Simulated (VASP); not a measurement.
Method: revPBE GGA, VASP's PBE PAW potentials (set 64) (plane waves; VASP). For the first row: Settings: 520 eV cut-off, 12×12×12 Γ-centred mesh, first-order Methfessel-Paxton smearing of 0.10 eV, potentials Na_pv.

```
system    energy (eV/atom)
--------  ----------------
Na (bcc)           -1.2001
Na atom            -0.2207
```

Atoms are spin-polarised in a large box without symmetry, with the spin fixed by Hund's rule, and may not be in the lowest state of each functional; no zero-point energy is added.

**Question.** Work out from the energies in the table: what cohesive energy per atom does revPBE give for bcc Na?

**Answer.** The references average (1×(-0.2207))/1 = -0.2207 eV, so the cohesive energy is -0.2207 − (-1.2001) = 0.979 eV/atom. Measured: 1.120 eV/atom at 0 K (as given by Daniel Mejia-Rodriguez et al., Physical Review B (2018), arXiv:1807.09216; static lattice: zero-point vibration energy added).

The solid is elemental Na in the bcc structure.
